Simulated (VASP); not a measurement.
# LaNiC2 (Amm2) in VASP: a series of runs

Runs on LaNiC2. Level: PBEsol. Tasks: single point.

Everything below comes from runs of VASP 6.6.1. Logs are shortened: lines on timing, memory, paths and dates and some standing lists are left out, and cuts for length are marked.

## Step 1: The cell of the first run

The structure is orthorhombic, space group Amm2 (No. 38). The conventional cell has a = 3.952 Å, b = 4.525 Å, c = 6.034 Å, α = 90.00°, β = 90.00°, γ = 90.00°. La (site symmetry mm2) has 8 C at 2.77 to 2.80 Å and 6 Ni at 3.07 to 3.08 Å within 3.6 Å. Within 2.6 Å of Ni (site symmetry mm2) lie 4 C at 1.95 to 2.00 Å. Within 1.8 Å of C (site symmetry m) lie 1 C at 1.36 Å.

## Step 2: Single point, PBEsol

Contents of INCAR:

```
ALGO = Normal ; EDIFF = 1E-6
ENCUT = 520 ; GGA = PS
ISIF = 2 ; ISMEAR = 0
LASPH = True ; LCHARG = True
LELF = True ; LREAL = False
LVHAR = True ; LWAVE = False
NBANDS = 22 ; NELM = 60
PREC = Accurate ; SIGMA = 0.1
```

Contents of KPOINTS:

```
k-points
0
Gamma
  10 10 10
```

Contents of POSCAR:

```
LaNiC2
1.0
    3.9523541519      0.0000000000      0.0000000000
    0.0000000000      2.2625021668      3.0169504864
    0.0000000000     -2.2625021668      3.0169504864
La Ni C
1 1 2
Direct
    0.0000000000      0.0008506622      0.0008506622
    0.5000000000      0.6118526404      0.6118526404
    0.5000000000      0.4519468858      0.1503488116
    0.5000000000      0.1503488116      0.4519468858
```

Potentials or basis: VASP PAW PBE potentials, release 64 (La, Ni, C).

Command:

```bash
cat potpaw_PBE.64/La/POTCAR potpaw_PBE.64/Ni/POTCAR potpaw_PBE.64/C/POTCAR > POTCAR
mpirun -np 1 vasp_std > vasp.out
```

OUTCAR:

```text
EDIFF = 1E-6
   ENCUT = 520
   GGA = PS
   ISIF = 2
   ISMEAR = 0
   LASPH = True
   LREAL = False
   NELM = 60
   PREC = Accurate

 ion  position               nearest neighbor table
   1  0.000  0.001  0.001-   3 2.77   4 2.77   3 2.77   4 2.77   4 2.80   3 2.80   4 2.80   3 2.80
                             2 3.07   2 3.07   2 3.08   2 3.08   2 3.08   2 3.08
   2  0.500  0.612  0.612-   4 1.95   3 1.95   3 2.00   4 2.00   1 3.07   1 3.07   1 3.08   1 3.08
                             1 3.08   1 3.08
   3  0.500  0.452  0.150-   4 1.36   2 1.95   2 2.00   1 2.77   1 2.77   1 2.80   1 2.80
   4  0.500  0.150  0.452-   3 1.36   2 1.95   2 2.00   1 2.77   1 2.77   1 2.80   1 2.80

  LATTYP: Found a base centered orthorhombic cell.
 ALAT       =     4.5250043336
 B/A-ratio  =     1.3334575015
 C/A-ratio  =     0.8734475949

  Lattice vectors:

 A1 = (   0.0000000000,   2.2625021668,  -3.0169504864)
 A2 = (   0.0000000000,   2.2625021668,   3.0169504864)
 A3 = (   3.9523541519,   0.0000000000,   0.0000000000)

Analysis of symmetry for initial positions (statically):
=====================================================================
 Subroutine PRICEL returns:
 Original cell was already a primitive cell.

 Routine SETGRP: Setting up the symmetry group for a
 base centered orthorhombic supercell.

 Subroutine GETGRP returns: Found  4 space group operations
 (whereof  4 operations were pure point group operations)
 out of a pool of  8 trial point group operations.

The static configuration has the point symmetry C_2v.

Analysis of symmetry for dynamics (positions and initial velocities):
=====================================================================
 Subroutine PRICEL returns:
 Original cell was already a primitive cell.

 Routine SETGRP: Setting up the symmetry group for a
 base centered orthorhombic supercell.

 Subroutine GETGRP returns: Found  4 space group operations
 (whereof  4 operations were pure point group operations)
 out of a pool of  8 trial point group operations.

The dynamic configuration has the point symmetry C_2v.

 Subroutine INISYM returns: Found  4 space group operations
 (whereof  4 operations are pure point group operations),
 and found     1 'primitive' translations

----------------------------------------------------------------------------------------

                                     Primitive cell

  volume of cell :      53.9564

  direct lattice vectors                    reciprocal lattice vectors
     3.952354152  0.000000000  0.000000000     0.253013764  0.000000000  0.000000000
     0.000000000  2.262502167  3.016950486     0.000000000  0.220994263  0.165730264
     0.000000000 -2.262502167  3.016950486     0.000000000 -0.220994263  0.165730264

  length of vectors
     3.952354152  3.771061693  3.771061693     0.253013764  0.276233569  0.276233569

  position of ions in fractional coordinates (direct lattice)
     0.000000000  0.000850662  0.000850662
     0.500000000  0.611852640  0.611852640
     0.500000000  0.451946886  0.150348812
     0.500000000  0.150348812  0.451946886

  ion indices of the primitive-cell ions
   primitive index   ion index
                 1           1
                 2           2
                 3           3
                 4           4

----------------------------------------------------------------------------------------

 KPOINTS: k-points

Automatic generation of k-mesh.
 Grid dimensions read from file:
 generate k-points for:   10   10   10

 Generating k-lattice:

  Cartesian coordinates                     Fractional coordinates (reciprocal lattice)
     0.025301376  0.000000000  0.000000000     0.100000000  0.000000000  0.000000000
     0.000000000  0.022099426  0.016573026     0.000000000  0.100000000  0.000000000
     0.000000000 -0.022099426  0.016573026     0.000000000  0.000000000  0.100000000

  Length of vectors
     0.025301376  0.027623357  0.027623357

  Shift w.r.t. Gamma in fractional coordinates (k-lattice)
     0.000000000  0.000000000  0.000000000

 Subroutine IBZKPT returns following result:
 ===========================================

 Found    186 irreducible k-points:

 Following reciprocal coordinates:
            Coordinates               Weight
  0.000000  0.000000  0.000000      1.000000
  0.100000  0.000000  0.000000      2.000000
  0.200000  0.000000  0.000000      2.000000
  0.300000  0.000000  0.000000      2.000000
  0.400000  0.000000  0.000000      2.000000
  0.500000  0.000000  0.000000      1.000000
[... 16 lines left out ...]
  0.400000  0.300000  0.000000      8.000000
  0.500000  0.300000  0.000000      4.000000
 [... further k-points ...]
   k-points           NKPTS =    186   k-points in BZ     NKDIM =    186   number of bands    NBANDS=     22
   number of dos      NEDOS =    301   number of ions     NIONS =      4
   total plane-waves  NPLWV =  23520
   dimension x,y,z NGX =    30 NGY =   28 NGZ =   28
   dimension x,y,z NGXF=    60 NGYF=   56 NGZF=   56
   ions per type =               1   1   2
   NGX,Y,Z   is equivalent  to a cutoff of  12.62, 12.34, 12.34 a.u.
   NGXF,Y,Z  is equivalent  to a cutoff of  25.24, 24.69, 24.69 a.u.
 SYSTEM =  unknown system
   PREC   = accura    normal or accurate (medium, high low for compatibility)
   ISTART =      0    job   : 0-new  1-cont  2-samecut
   ICHARG =      2    charge: 1-file 2-atom 10-const
   ISPIN  =      1    spin polarized calculation?
   LNONCOLLINEAR =      F non collinear calculations
   LSORBIT =      F    spin-orbit coupling
   LASPH  =      T    aspherical Exc in radial PAW
   ENCUT  =  520.0 eV  38.22 Ry    6.18 a.u.   7.35  7.01  7.01*2*pi/ulx,y,z
   NELM   =     60;   NELMIN=  2; NELMDL= -5     # of ELM steps
   EDIFF  = 0.1E-05   stopping-criterion for ELM
   LREAL  =      F    real-space projection
   EDIFFG = 0.1E-04   stopping-criterion for IOM
   NSW    =      0    number of steps for IOM
   IBRION =     -1    ionic relax: 0-MD 1-quasi-New 2-CG
   NFREE  =      0    steps in history (QN), initial steepest desc. (CG)
   ISIF   =      2    stress and relaxation
   ISYM   =      2    0-nonsym 1-usesym 2-fastsym
   POTIM  = 0.5000    time-step for ionic-motion
   TEBEG  =    0.0;   TEEND  =   0.0 temperature during run
   PSTRESS=    0.0 pullay stress
   NELECT =      29.0000    total number of electrons
   NUPDOWN=      -1.0000    fix difference up-down
   EMIN   =  10.00;   EMAX   =-10.00  energy-range for DOS
   EFERMI =   0.00;   METHOD = LEGACY
   ISMEAR =     0;   SIGMA  =   0.10  broadening in eV -4-tet -1-fermi 0-gaus
   EFERMI_NEDOS =   21; number of points for ismear=-14 and -15
   IALGO  =     38    algorithm
   IMIX   =      4    mixing-type and parameters
     AMIX     =   0.40;   BMIX     =  1.00
     AMIX_MAG =   1.60;   BMIX_MAG =  1.00
  volume/ion in A,a.u.               =      13.49        91.03
  Fermi-wavevector in a.u.,A,eV,Ry     =   1.331046  2.515313 24.105226  1.771684
  Thomas-Fermi vector in A             =   2.460087
   LORBIT       =      0    0 simple, 1 ext, 2 COOP (PROOUT), +10 PAW based schemes
   GGA     = PS    functional components
   LHFCALC =     F    Hartree Fock is set to
   AEXX    =    0.0000 exact exchange contribution
   IVDW    =     0    specifies the selected vdW correction
   LEPSILON=     F    determine dielectric tensor
   LRPA    =     F    only Hartree local field effects (RPA)
 non-spin polarized calculation
 Gauss-broadening in eV      SIGMA  =   0.10
  energy-cutoff  :      520.00
  volume of cell :       53.96
 maximum number of plane-waves:      1488
 NGX is ok and might be reduce to    30
   NGX = 15   NGY = 15   NGZ = 15

 number of electron      28.9999995 magnetization

 Free energy of the ion-electron system (eV)
  ---------------------------------------------------
  ext. energy  EPLUGINS =         0.00000000
  ---------------------------------------------------
  free energy    TOTEN  =       -31.94713357 eV

  energy without entropy =      -31.93579323  energy(sigma->0) =      -31.94146340

 E-fermi :   9.3846     XC(G=0): -11.6414

 val. band max:        9.3838070668   @ k =   0.2000  -0.2000   0.2000
 cond. band min:       9.3879910284   @ k =   0.1000  -0.4000   0.3000
 fundamental gap:      0.0041839616
 Fermi energy:         9.3846303335

 k-point     1 :       0.0000    0.0000    0.0000
  band No.  band energies     occupation
      1     -22.9413      2.00000
      2      -6.7352      2.00000
      3      -6.6542      2.00000
      4      -6.4781      2.00000
      5      -5.7328      2.00000
      6       1.4248      2.00000
[... 14 lines left out ...]
     21      12.2220      0.00000
     22      12.3355      0.00000

 k-point     2 :       0.1000    0.0000    0.0000
  band No.  band energies     occupation
      1     -22.9360      2.00000
      2      -7.1492      2.00000
      3      -6.4691      2.00000
      4      -6.4627      2.00000
      5      -5.4986      2.00000
      6       1.4375      2.00000
[... 14 lines left out ...]
     21      12.2211      0.00000
     22      12.3332      0.00000

 k-point     3 :       0.2000    0.0000    0.0000
  band No.  band energies     occupation
      1     -22.9221      2.00000
      2      -7.6480      2.00000
      3      -6.4455      2.00000
      4      -6.3696      2.00000
      5      -5.0625      2.00000
      6       1.4706      2.00000
[... 14 lines left out ...]
     21      12.2246      0.00000
     22      12.3396      0.00000
[... 476 lines left out ...]
 k-point    23 :       0.4000    0.3000    0.0000
  band No.  band energies     occupation
      1     -22.8415      2.00000
      2      -7.9342      2.00000
      3      -6.9646      2.00000
      4      -6.3143      2.00000
      5      -4.8828      2.00000
      6       1.2873      2.00000
[... 14 lines left out ...]
     21      12.2159      0.00000
     22      12.2903      0.00000

 k-point    24 :       0.5000    0.3000    0.0000
  band No.  band energies     occupation
      1     -22.8366      2.00000
      2      -8.0047      2.00000
      3      -6.9303      2.00000
      4      -6.3012      2.00000
      5      -4.9021      2.00000
      6       1.3432      2.00000
[... 14 lines left out ...]
     21      12.1994      0.00000
     22      12.2831      0.00000

 [... further k-points ...]
[... 5 lines left out ...]
  --------------------------------------------------------------------------------------
  -------------------------------------------------------------------------------------
  Total       -0.0747369      0.1541924      0.1205438      0.0000000      0.0000000      0.0000000
  in kB       -2.2192327      4.5785756      3.5794186      0.0000000      0.0000000      0.0000000
  external PRESSURE =       1.9795871 kB  Pullay stress =       0.0000000 kB

 VOLUME and BASIS-vectors are now :
 -----------------------------------------------------------------------------
  energy-cutoff  :      520.00
  volume of cell :       53.96
      direct lattice vectors                 reciprocal lattice vectors
     3.952354152  0.000000000  0.000000000     0.253013764  0.000000000  0.000000000
     0.000000000  2.262502167  3.016950486     0.000000000  0.220994263  0.165730264
     0.000000000 -2.262502167  3.016950486     0.000000000 -0.220994263  0.165730264

 POSITION                                       TOTAL-FORCE (eV/Angst)
 -----------------------------------------------------------------------------------
      0.00000      0.00000      0.00513         0.000000      0.000000     -0.009295
      1.97618      0.00000      3.69186         0.000000      0.000000      0.035652
      1.97618      0.68237      1.81710         0.000000      0.059228     -0.013179
      1.97618     -0.68237      1.81710         0.000000     -0.059228     -0.013179
 -----------------------------------------------------------------------------------
    total drift:                                0.000000     -0.000000     -0.001281

  FREE ENERGIE OF THE ION-ELECTRON SYSTEM (eV)
  ---------------------------------------------------
  free  energy   TOTEN  =       -31.9471335739 eV

  energy  without entropy=      -31.9357932309  energy(sigma->0) =      -31.94146340
```

It took 4.6 min on 1 thread of AMD EPYC 7R43 (Zen 3), shared host; peak memory 0.36 GiB.

What came out:

```
Free energy   : -31.9471 eV
Pressure      : 0.2 GPa
Largest force : 0.061 eV/Å
```

Forces in eV/Å, atoms in the order of the input:
```
La   0.000  0.000 -0.009
Ni   0.000  0.000  0.036
C    0.000  0.059 -0.013
C    0.000 -0.059 -0.013
```

Stress tensor (GPa, compression positive):
```
-0.22  0.00  0.00
 0.00  0.46  0.00
 0.00  0.00  0.36
```

Caveat: the PAW data sets were made with another functional, which shifts forces and pressure a little; spin-orbit coupling is left out, which moves the levels of the heavy elements. Spin polarisation is off, so any magnetic state and its effect on volume and gap are missing.

(Part 1 of 2 ends here.)
